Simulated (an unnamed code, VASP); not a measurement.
**Na26F27 (Villiaumite) in two plane-wave programs**

One calculation is typed for both programs; each brings its own data sets and cutoff. How far apart do they land? The structure shown is the end of the VASP relaxation below.

Calculated with the unnamed code; plane waves, with VASP 6.6.1 beside it; single point at PBEsol.

## (1) Starting point

The cell holds 53 atoms: 26 Na and 27 F. Cell: a = 9.652 Å, b = 9.652 Å, c = 9.652 Å, α = 60.0°, β = 60.0°, γ = 60.0°. It derives from NaF (Villiaumite). Nearest the centre at fractional (0.000, 0.000, 0.167): Na1 at 1.53 Å, F45 at 1.71 Å, F33 at 1.71 Å, Na3 at 2.72 Å, Na9 at 2.72 Å, Na7 at 2.72 Å, Na19 at 2.73 Å, F27 at 2.79 Å. The cell carries charge −1.

## (2) VASP: relaxation, PBEsol

This run makes the geometry at which the two programs are then compared.

Lines of VASP's logs that name or quote its potential files are left out.

INCAR

```
SYSTEM = Na26F27
PREC = Normal
ENCUT = 400
EDIFF = 1E-05
NELM = 120
ISMEAR = 0
SIGMA = 0.05
LREAL = Auto
ALGO = Fast
GGA = PS
NELECT = 216
NBANDS = 150
LORBIT = 11
LWAVE = .FALSE.
LCHARG = .FALSE.
KPAR = 6
IBRION = 2
NSW = 60
ISIF = 2
EDIFFG = -0.05
POTIM = 0.4
MAXMIX = 40
ISYM = 0
```

POSCAR

```
Na26F27
1.0
    0.0000000000      6.8246634078      6.8246634078
    6.8246634078      0.0000000000      6.8246634078
    6.8246634078      6.8246634078      0.0000000000
Na F
26 27
Direct
    0.0011817008     -0.0002133393      0.3345594235
    0.0038901372     -0.0025820153      0.6654297179
    0.0021724789      0.3322292511     -0.0004694847
    0.0004117459      0.3345237557      0.3330048801
    0.0001339624      0.3317864974      0.6660552890
   -0.0012477991      0.6670574074      0.0013642066
    0.0007807834      0.6659097443      0.3317988358
    0.0037751181      0.6658418020      0.6666838640
    0.3342819180     -0.0014607626     -0.0064844277
    0.3345834394     -0.0006132339      0.3327093181
    0.3280474103      0.0041793336      0.6686937601
    0.3322592800      0.3363505253      0.0029692471
    0.3319169938      0.3352404362      0.3299199103
    0.3303740770      0.3342903614      0.6660291095
    0.3319105849      0.6678014303     -0.0013458910
    0.3325037122      0.6660125760      0.3342672415
    0.3342392640      0.6667009972      0.6683723431
    0.6682029219     -0.0030057490      0.0006078865
    0.6651479386      0.0041986177      0.3317111375
    0.6644063576      0.0013404118      0.6652674580
    0.6655479316      0.3315737195      0.0019181631
    0.6678978014      0.3307343667      0.3326870906
    0.6650185657      0.3301495847      0.6705405757
    0.6676524032      0.6648090136      0.0026031495
    0.6693283436      0.6647477268      0.3328761426
    0.6626768479      0.6663139468      0.6696448145
    0.1673106639      0.1682947927      0.1647161489
    0.1622420600      0.1675887913      0.4996453257
    0.1654295839      0.1660274860      0.8365624998
    0.1680074313      0.5000319166      0.1666316766
    0.1656196042      0.5007691635      0.5017987058
    0.1652947845      0.4947756469      0.8377991199
    0.1648296625      0.8309932847      0.1686003793
    0.1664884164      0.8360390190      0.4982696404
    0.1696171257      0.8339547534      0.8323438597
    0.4959368408      0.1662920432      0.1681634835
    0.4962588027      0.1683899918      0.5034150503
    0.5007567756      0.1684071345      0.8320156178
    0.4989233779      0.4989825123      0.1677835826
    0.4987727668      0.5031786538      0.4981974377
    0.4919192311      0.5008533671      0.8369459374
    0.5013628426      0.8290372329      0.1727705596
    0.5014637251      0.8294058337      0.5002622763
    0.5010109072      0.8338814835      0.8313022514
    0.8340757171      0.1654069438      0.1667386318
    0.8327097790      0.1645050297      0.4996862883
    0.8300756260      0.1667215952      0.8332974973
    0.8310415748      0.5021337961      0.1688025664
    0.8316322548      0.5010313447      0.5004677370
    0.8314255035      0.4985104557      0.8360687961
    0.8296996647      0.8338721124      0.1685700376
    0.8364649602      0.8349705870      0.4957238614
    0.8321578723      0.8282437986      0.8349779043
```

KPOINTS

```
Automatic mesh
0
Gamma
2 2 2
0 0 0
```

The projector-augmented-wave data sets are Na and F (PBE family, release 64).

The run is started by

```
> mpirun -np 6 vasp_std
```

Numbers of over 12 decimals in the logs are rounded to 6 here.

Log:

```text
[banner, memory and clock lines left out]
running    6 mpi-ranks, on    1 nodes
[...]
|                                                                             |
|           W    W    AA    RRRRR   N    N  II  N    N   GGGG   !!!           |
|           W    W   A  A   R    R  NN   N  II  NN   N  G    G  !!!           |
|           W    W  A    A  R    R  N N  N  II  N N  N  G       !!!           |
|           W WW W  AAAAAA  RRRRR   N  N N  II  N  N N  G  GGG   !            |
|           WW  WW  A    A  R   R   N   NN  II  N   NN  G    G                |
|           W    W  A    A  R    R  N    N  II  N    N   GGGG   !!!           |
|                                                                             |
|     For optimal performance we recommend to set                             |
|       NCORE = 2 up to number-of-cores-per-socket                            |
|     NCORE specifies how many cores store one orbital (NPAR=cpu/NCORE).      |
|     This setting can greatly improve the performance of VASP for DFT.       |
[...]
RMM:   2    -0.234675531058E+03   -0.19318E+00   -0.14936E+00  2400   0.345E+00    0.263E+00
RMM:   3    -0.234588587365E+03    0.86944E-01   -0.23708E-01  2400   0.144E+00    0.103E+00
RMM:   4    -0.234582423718E+03    0.61636E-02   -0.26802E-02  2400   0.527E-01    0.814E-01
[...]
RMM:   8    -0.234575380272E+03   -0.17084E-03   -0.14750E-03  2400   0.107E-01    0.870E-02
RMM:   9    -0.234575229144E+03    0.15113E-03   -0.58186E-04  2400   0.656E-02    0.121E-02
RMM:  10    -0.234575228772E+03    0.37205E-06   -0.36553E-05  2037   0.174E-02
   2 F= -.23457523E+03 E0= -.23457523E+03  d E =-.315179E+00
[... from here on, the cycles between the ionic steps are left out ...]
   3 F= -.23485498E+03 E0= -.23485498E+03  d E =-.594928E+00
   4 F= -.23485544E+03 E0= -.23485544E+03  d E =-.595388E+00
   5 F= -.23489721E+03 E0= -.23489721E+03  d E =-.417726E-01
   6 F= -.23491280E+03 E0= -.23491280E+03  d E =-.573660E-01
   7 F= -.23492551E+03 E0= -.23492551E+03  d E =-.700688E-01
   8 F= -.23492555E+03 E0= -.23492555E+03  d E =-.701136E-01
   9 F= -.23493157E+03 E0= -.23493157E+03  d E =-.602098E-02
  10 F= -.23493446E+03 E0= -.23493446E+03  d E =-.890729E-02
[...]
reached required accuracy - stopping structural energy minimisation
```

OUTCAR, selected parts (step 2):

```text
  Total      -22.7903825    -22.7741040    -22.8132819      0.2569379      0.2592231      0.2304060
  in kB      -57.4365690    -57.3955439    -57.4942804      0.6475376      0.6532969      0.5806717
  external PRESSURE =     -57.4421311 kB  Pullay stress =       0.0000000 kB

 POSITION                                       TOTAL-FORCE (eV/Angst)
 -----------------------------------------------------------------------------------
      9.04226      2.22207      6.82540         0.021206      0.002438     -0.010591
     11.42602     11.42352     13.64350        -0.010339     -0.010441     -0.000146
      2.22198      6.82315      9.04028         0.010524      0.008306      0.011086
      4.55429      9.09602      9.09235         0.005591     -0.008421     -0.012968
      6.82845     11.42315      9.03331        -0.008289     -0.007649      0.015881
      4.60633      6.82435     11.42837        -0.006393     -0.001998     -0.012472
      6.83013      9.04306     11.42498        -0.009180      0.014554     -0.010242
      9.09686      4.55258      4.54465         0.000806      0.005469     -0.000863
     13.64651      9.04308      9.04209         0.008083      0.009331      0.011685
      9.09476      4.55394      9.09542        -0.007278      0.003661     -0.015194
      4.60653      6.81543      2.21911        -0.014448      0.018776      0.009095
      2.27779      2.27169      4.54330        -0.006067     -0.001587      0.004683
      4.55899      4.54478      4.54546        -0.009617      0.009256      0.001281
      6.83063      6.82101      4.55767        -0.005528     -0.001663      0.017229
[...]
-----------------------------------------------------------------------------------
    total drift:                                0.019636     -0.048142     -0.109724

  FREE ENERGIE OF THE ION-ELECTRON SYSTEM (eV)
  ---------------------------------------------------
  free  energy   TOTEN  =      -234.9344586887 eV

  energy  without entropy=     -234.9344586887  energy(sigma->0) =     -234.93445869

 reached required accuracy - stopping structural energy minimisation

[... 1 further part left out ...]
```

The cell is charged against a uniform background. The gap is read on the k-mesh alone, so it is an upper bound where the band edges lie off the mesh. The PAW data sets were made with PBE, which is usual practice but a small mismatch for other functionals. The data set Na keeps the semicore shell frozen, which is cheaper and a little less accurate.

(Continued in part 2 of 2.)

[Lines on the potential files, build, host, timing and source positions are cut from VASP's logs without a mark.]

[Logs are printed without paths, hosts, clocks, repeated set-up lines and the standing remarks that a program may print on its own settings, such as how far it seeks lower states.]

[Hosts, paths, dates, database ids (printed as entryN), source tags and the programs' standing remarks are cut or masked in the printed files.]
